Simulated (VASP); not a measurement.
# Sr2Mg in VASP: a series of runs

The runs below take Sr2Mg through single point, with PBEsol.

All numbers are computed with VASP 6.6.1; they aren't measurements. Logs are shortened: lines on timing, memory, paths and dates and some standing lists are left out, and cuts for length are marked.

## (1) The cell of the first run

The structure is hexagonal, space group P-62m (No. 189). The conventional cell has a = 6.876 Å, b = 6.876 Å, c = 6.291 Å, α = 90.00°, β = 90.00°, γ = 120.00°. Within 5.1 Å of Sr (site symmetry m2m) lie 8 Sr at 3.85 to 4.22 Å and 4 Mg at 3.85 Å. Within 5.2 Å of Sr (site symmetry -62m) lie 6 Mg at 3.97 Å and 6 Sr at 3.98 Å. Mg (site symmetry -6) has 9 Sr at 3.85 to 3.97 Å and 3 Mg at 3.97 Å within 5.1 Å.

## (2) Single point, PBEsol

The input, INCAR:

```
  PREC = Accurate
  ENCUT = 520
  EDIFF = 1E-6
  ISMEAR = 1
  SIGMA = 0.1
  LREAL = False
  LASPH = True
  NELM = 100
  ALGO = Normal
  ISIF = 2
  LWAVE = False
  LCHARG = False
  GGA = PS
  NBANDS = 31
```

The input, KPOINTS:

```
regular mesh
0
Gamma
  5 5 4
```

The input, POSCAR:

```
Sr2Mg
1.0
    6.8762229200      0.0000000000      0.0000000000
   -3.4381114600      5.9549837300      0.0000000000
    0.0000000000      0.0000000000      6.2913830000
Sr Mg
4 2
Direct
    0.6454134998      0.0000000000      0.5000000000
    0.3545865003      0.3545865003      0.5000000000
    0.0000000000      0.6454134997      0.5000000000
    0.0000000000      0.0000000000      0.0000000000
    0.6666666711      0.3333333305      0.0000000000
    0.3333333312      0.6666666711      0.0000000000
```

Potentials or basis: VASP PAW PBE potentials, release 64 (Sr_sv, Mg).

On the command line:

```bash
$ cat potpaw_PBE.64/Sr_sv/POTCAR potpaw_PBE.64/Mg/POTCAR > POTCAR
$ mpirun -np 1 vasp_std > vasp.out
```

OUTCAR:

```text
PREC = Accurate
   ENCUT = 520
   EDIFF = 1E-6
   ISMEAR = 1
   LREAL = False
   LASPH = True
   NELM = 100
   ISIF = 2
   GGA = PS

 ion  position               nearest neighbor table
   1  0.645  0.000  0.500-   3 3.85   2 3.85   2 3.85   3 3.85   5 3.85   5 3.85   6 3.85   6 3.85
                             4 3.98   4 3.98   2 4.22   3 4.22
   2  0.355  0.355  0.500-   1 3.85   3 3.85   3 3.85   1 3.85   6 3.85   6 3.85   5 3.85   5 3.85
                             4 3.98   4 3.98   1 4.22   3 4.22
   3  0.000  0.645  0.500-   1 3.85   2 3.85   2 3.85   1 3.85   6 3.85   6 3.85   5 3.85   5 3.85
                             4 3.98   4 3.98   1 4.22   2 4.22
   4  0.000  0.000  0.000-   5 3.97   6 3.97   6 3.97   5 3.97   6 3.97   5 3.97   1 3.98   1 3.98
                             2 3.98   3 3.98   3 3.98   2 3.98
   5  0.667  0.333  0.000-   1 3.85   1 3.85   3 3.85   3 3.85   2 3.85   2 3.85   4 3.97   4 3.97
                             4 3.97
   6  0.333  0.667  0.000-   3 3.85   3 3.85   1 3.85   1 3.85   2 3.85   2 3.85   4 3.97   4 3.97
                             4 3.97

  LATTYP: Found a hexagonal cell.
 ALAT       =     6.8762229200
 C/A-ratio  =     0.9149475043

  Lattice vectors:

 A1 = (   6.8762229200,   0.0000000000,   0.0000000000)
 A2 = (  -3.4381114600,   5.9549837300,   0.0000000000)
 A3 = (   0.0000000000,   0.0000000000,   6.2913830000)

Analysis of symmetry for initial positions (statically):
=====================================================================
 Subroutine PRICEL returns:
 Original cell was already a primitive cell.

 Routine SETGRP: Setting up the symmetry group for a
 hexagonal supercell.

 Subroutine GETGRP returns: Found 12 space group operations
 (whereof 12 operations were pure point group operations)
 out of a pool of 24 trial point group operations.

The static configuration has the point symmetry D_3h.

Analysis of symmetry for dynamics (positions and initial velocities):
=====================================================================
 Subroutine PRICEL returns:
 Original cell was already a primitive cell.

 Routine SETGRP: Setting up the symmetry group for a
 hexagonal supercell.

 Subroutine GETGRP returns: Found 12 space group operations
 (whereof 12 operations were pure point group operations)
 out of a pool of 24 trial point group operations.

The dynamic configuration has the point symmetry D_3h.

 Subroutine INISYM returns: Found 12 space group operations
 (whereof 12 operations are pure point group operations),
 and found     1 'primitive' translations

----------------------------------------------------------------------------------------

                                     Primitive cell

  volume of cell :     257.6183

  direct lattice vectors                    reciprocal lattice vectors
     6.876222920  0.000000000  0.000000000     0.145428677  0.083963286  0.000000000
    -3.438111460  5.954983730  0.000000000     0.000000000  0.167926571  0.000000000
     0.000000000  0.000000000  6.291383000     0.000000000  0.000000000  0.158947564

  length of vectors
     6.876222920  6.876222919  6.291383000     0.167926571  0.167926571  0.158947564

  position of ions in fractional coordinates (direct lattice)
     0.645413500  0.000000000  0.500000000
     0.354586500  0.354586500  0.500000000
     0.000000000  0.645413500  0.500000000
     0.000000000  0.000000000  0.000000000
     0.666666671  0.333333330  0.000000000
     0.333333331  0.666666671  0.000000000

  ion indices of the primitive-cell ions
   primitive index   ion index
                 1           1
                 2           2
                 3           3
                 4           4
                 5           5
                 6           6

----------------------------------------------------------------------------------------

 KPOINTS: regular mesh

Automatic generation of k-mesh.
 Grid dimensions read from file:
 generate k-points for:    5    5    4

 Generating k-lattice:

  Cartesian coordinates                     Fractional coordinates (reciprocal lattice)
     0.029085735  0.016792657  0.000000000     0.200000000  0.000000000  0.000000000
     0.000000000  0.033585314  0.000000000     0.000000000  0.200000000  0.000000000
     0.000000000  0.000000000  0.039736891     0.000000000  0.000000000  0.250000000

  Length of vectors
     0.033585314  0.033585314  0.039736891

  Shift w.r.t. Gamma in fractional coordinates (k-lattice)
     0.000000000  0.000000000  0.000000000

 Subroutine IBZKPT returns following result:
 ===========================================

 Found     15 irreducible k-points:

 Following reciprocal coordinates:
            Coordinates               Weight
  0.000000  0.000000  0.000000      1.000000
  0.200000  0.000000  0.000000      6.000000
  0.400000  0.000000  0.000000      6.000000
  0.200000  0.200000  0.000000      6.000000
  0.400000  0.200000  0.000000      6.000000
  0.000000  0.000000  0.250000      2.000000
  0.200000  0.000000  0.250000     12.000000
  0.400000  0.000000  0.250000     12.000000
  0.200000  0.200000  0.250000     12.000000
  0.400000  0.200000  0.250000     12.000000
  0.000000  0.000000  0.500000      1.000000
  0.200000  0.000000  0.500000      6.000000
  0.400000  0.000000  0.500000      6.000000
  0.200000  0.200000  0.500000      6.000000
  0.400000  0.200000  0.500000      6.000000
   k-points           NKPTS =     15   k-points in BZ     NKDIM =     15   number of bands    NBANDS=     31
   number of dos      NEDOS =    301   number of ions     NIONS =      6
   total plane-waves  NPLWV = 139968
   dimension x,y,z NGX =    54 NGY =   54 NGZ =   48
   dimension x,y,z NGXF=   108 NGYF=  108 NGZF=   96
   ions per type =               4   2
   NGX,Y,Z   is equivalent  to a cutoff of  13.06, 13.06, 12.68 a.u.
   NGXF,Y,Z  is equivalent  to a cutoff of  26.11, 26.11, 25.37 a.u.
 SYSTEM =  unknown system
   PREC   = accura    normal or accurate (medium, high low for compatibility)
   ISTART =      0    job   : 0-new  1-cont  2-samecut
   ICHARG =      2    charge: 1-file 2-atom 10-const
   ISPIN  =      1    spin polarized calculation?
   LNONCOLLINEAR =      F non collinear calculations
   LSORBIT =      F    spin-orbit coupling
   LASPH  =      T    aspherical Exc in radial PAW
   ENCUT  =  520.0 eV  38.22 Ry    6.18 a.u.  12.79 12.79 11.70*2*pi/ulx,y,z
   NELM   =    100;   NELMIN=  2; NELMDL= -5     # of ELM steps
   EDIFF  = 0.1E-05   stopping-criterion for ELM
   LREAL  =      F    real-space projection
[... 7 lines left out ...]
   TEBEG  =    0.0;   TEEND  =   0.0 temperature during run
   PSTRESS=    0.0 pullay stress
   NELECT =      44.0000    total number of electrons
   NUPDOWN=      -1.0000    fix difference up-down
   EMIN   =  10.00;   EMAX   =-10.00  energy-range for DOS
   EFERMI =   0.00;   METHOD = LEGACY
   ISMEAR =     1;   SIGMA  =   0.10  broadening in eV -4-tet -1-fermi 0-gaus
   EFERMI_NEDOS =   21; number of points for ismear=-14 and -15
   IALGO  =     38    algorithm
   IMIX   =      4    mixing-type and parameters
     AMIX     =   0.40;   BMIX     =  1.00
     AMIX_MAG =   1.60;   BMIX_MAG =  1.00
  volume/ion in A,a.u.               =      42.94       289.75
  Fermi-wavevector in a.u.,A,eV,Ry     =   0.908309  1.716455 11.225144  0.825025
  Thomas-Fermi vector in A             =   2.032220
   LORBIT       =      0    0 simple, 1 ext, 2 COOP (PROOUT), +10 PAW based schemes
   GGA     = PS    functional components
   LHFCALC =     F    Hartree Fock is set to
   AEXX    =    0.0000 exact exchange contribution
   IVDW    =     0    specifies the selected vdW correction
   LEPSILON=     F    determine dielectric tensor
   LRPA    =     F    only Hartree local field effects (RPA)
 non-spin polarized calculation
 Methfessel and Paxton  Order N= 1 SIGMA  =   0.10
  energy-cutoff  :      520.00
  volume of cell :      257.62
 maximum number of plane-waves:      6962
 NGX is ok and might be reduce to    54
   NGX = 25   NGY = 25   NGZ = 23

 number of electron      44.0000001 magnetization

 Free energy of the ion-electron system (eV)
  ---------------------------------------------------
  ext. energy  EPLUGINS =         0.00000000
  ---------------------------------------------------
  free energy    TOTEN  =       -10.32432119 eV

  energy without entropy =      -10.32407788  energy(sigma->0) =      -10.32424009

 E-fermi :   1.6746     XC(G=0):  -7.7613

 val. band max:        1.6571210170   @ k =   0.4000   0.0000   0.0000
 cond. band min:       1.6890514127   @ k =   0.2000   0.2000   0.0000
 fundamental gap:      0.0319303957
 Fermi energy:         1.6746179273

 k-point     1 :       0.0000    0.0000    0.0000
  band No.  band energies     occupation
      1     -34.7556      2.00000
      2     -34.5488      2.00000
      3     -34.5170      2.00000
      4     -34.5170      2.00000
      5     -16.8238      2.00000
      6     -16.7709      2.00000
[... 23 lines left out ...]
     30       4.1952      0.00000
     31       4.2193      0.00000

 k-point     2 :       0.2000    0.0000    0.0000
  band No.  band energies     occupation
      1     -34.7556      2.00000
      2     -34.5456      2.00000
      3     -34.5194      2.00000
      4     -34.5177      2.00000
      5     -16.8214      2.00000
      6     -16.7804      2.00000
[... 23 lines left out ...]
     30       3.7604      0.00000
     31       3.8972      0.00000

 k-point     3 :       0.4000    0.0000    0.0000
  band No.  band energies     occupation
      1     -34.7555      2.00000
      2     -34.5381      2.00000
      3     -34.5258      2.00000
      4     -34.5189      2.00000
      5     -16.8175      2.00000
      6     -16.7841      2.00000
[... 397 lines left out ...]
     30       3.5040     -0.00000
     31       3.5611     -0.00000

 k-point    15 :       0.4000    0.2000    0.5000
  band No.  band energies     occupation
      1     -34.7551      2.00000
      2     -34.5339      2.00000
      3     -34.5288      2.00000
      4     -34.5205      2.00000
      5     -16.8338      2.00000
      6     -16.7764      2.00000
[... 23 lines left out ...]
     30       3.4907     -0.00000
     31       4.0664      0.00000

------------------------ aborting loop because EDIFF is reached ----------------------------------------

  FORCE on cell =-STRESS in cart. coord.  units (eV):
  Direction    XX          YY          ZZ          XY          YZ          ZX
  --------------------------------------------------------------------------------------
  -------------------------------------------------------------------------------------
  Total       -1.1074380     -1.1074380     -0.8814872      0.0000000      0.0000000      0.0000000
  in kB       -6.8873693     -6.8873693     -5.4821377      0.0000000      0.0000000      0.0000000
  external PRESSURE =      -6.4189587 kB  Pullay stress =       0.0000000 kB

 VOLUME and BASIS-vectors are now :
 -----------------------------------------------------------------------------
  energy-cutoff  :      520.00
  volume of cell :      257.62
      direct lattice vectors                 reciprocal lattice vectors
     6.876222920  0.000000000  0.000000000     0.145428677  0.083963286  0.000000000
    -3.438111460  5.954983730  0.000000000     0.000000000  0.167926571  0.000000000
     0.000000000  0.000000000  6.291383000     0.000000000  0.000000000  0.158947564

 POSITION                                       TOTAL-FORCE (eV/Angst)
 -----------------------------------------------------------------------------------
      4.43801      0.00000      3.14569         0.031531      0.000000      0.000000
      1.21911      2.11156      3.14569        -0.015765     -0.027307     -0.000000
     -2.21900      3.84343      3.14569        -0.015765      0.027307      0.000000
      0.00000      0.00000      0.00000         0.000000      0.000000      0.000000
      3.43811      1.98499      0.00000         0.000000      0.000000      0.000000
     -0.00000      3.96999      0.00000         0.000000      0.000000      0.000000
 -----------------------------------------------------------------------------------
    total drift:                               -0.000000      0.000000     -0.000000

  FREE ENERGIE OF THE ION-ELECTRON SYSTEM (eV)
  ---------------------------------------------------
  free  energy   TOTEN  =       -10.3243211930 eV

  energy  without entropy=      -10.3240778843  energy(sigma->0) =      -10.32424009
```

Wall time 3.8 min (1 thread of Intel Xeon 8259CL, shared host); peak memory 0.41 GiB.

Results:

```yaml
Free_energy: -10.3243 eV
Pressure: -0.6 GPa
Largest_force: 0.032 eV/Å
Band_gap_on_the_k_mesh: zero (bands 22 and 23 overlap by 0.46 eV)
```

Forces on the atoms (eV/Å):
```
Sr   0.032  0.000  0.000
Sr  -0.016 -0.027  0.000
Sr  -0.016  0.027  0.000
Sr   0.000  0.000  0.000
Mg   0.000  0.000  0.000
Mg   0.000  0.000  0.000
```

Stress tensor (GPa, compression positive):
```
-0.69  0.00  0.00
 0.00 -0.69  0.00
 0.00  0.00 -0.55
```

Caveat: the PAW data sets were made with another functional, which shifts forces and pressure a little.

## (3) Single point, PBEsol

The input, INCAR:

```
ALGO = Normal
EDIFF = 1E-6
ENCUT = 520
GGA = PS
ISIF = 2
ISMEAR = 1
LASPH = True
LCHARG = False
LREAL = False
LWAVE = False
NBANDS = 31
NELM = 60
PREC = Accurate
SIGMA = 0.1
```

The input, KPOINTS:

```
k-points
0
Gamma
  5 5 4
```

POSCAR, as its differences from that of step 2:

```diff
@@ -10,3 +10,3 @@
     0.3545865003      0.3545865003      0.5000000000
-    0.0000000000      0.6454134997      0.5000000000
+   -0.0083963286      0.6286208426      0.5000000000
     0.0000000000      0.0000000000      0.0000000000
```

Potentials or basis: VASP PAW PBE potentials, release 64 (Sr_sv, Mg).

On the command line:

```bash
$ cat potpaw_PBE.64/Sr_sv/POTCAR potpaw_PBE.64/Mg/POTCAR > POTCAR
$ mpirun -np 1 vasp_std > vasp.out
```

Wall time 9.1 min (1 thread of Intel Xeon 8259CL, shared host); peak memory 0.54 GiB.

Results (log left out):

```yaml
Free_energy: -10.3093 eV
Pressure: -0.6 GPa
Largest_force: 0.273 eV/Å
Band_gap_on_the_k_mesh: zero (bands 22 and 23 overlap by 0.53 eV)
```

Forces on the atoms (eV/Å):
```
Sr  -0.014 -0.129  0.000
Sr  -0.001 -0.088  0.000
Sr   0.004  0.273  0.000
Sr   0.014 -0.024  0.000
Mg  -0.003 -0.022  0.000
Mg   0.000 -0.010  0.000
```

Stress tensor (GPa, compression positive):
```
-0.66  0.06  0.00
 0.06 -0.61  0.00
 0.00  0.00 -0.62
```

Levels at points of the mesh, in eV from the Fermi level:
```csv
k point,band 20,band 21,band 22,band 23,band 24,band 25
"(0.00, 0.00, 0.00)",-0.63,-0.62,-0.08,-0.02,0.31,0.31
"(0.00, 0.00, 0.50)",-0.29,-0.25,0.41,0.41,0.42,0.50
```

Caveat: the PAW data sets were made with another functional, which shifts forces and pressure a little.

(Part 1 of 2 ends here.)

The gap in the log of VASP goes by the Fermi energy; the results here count the filled bands.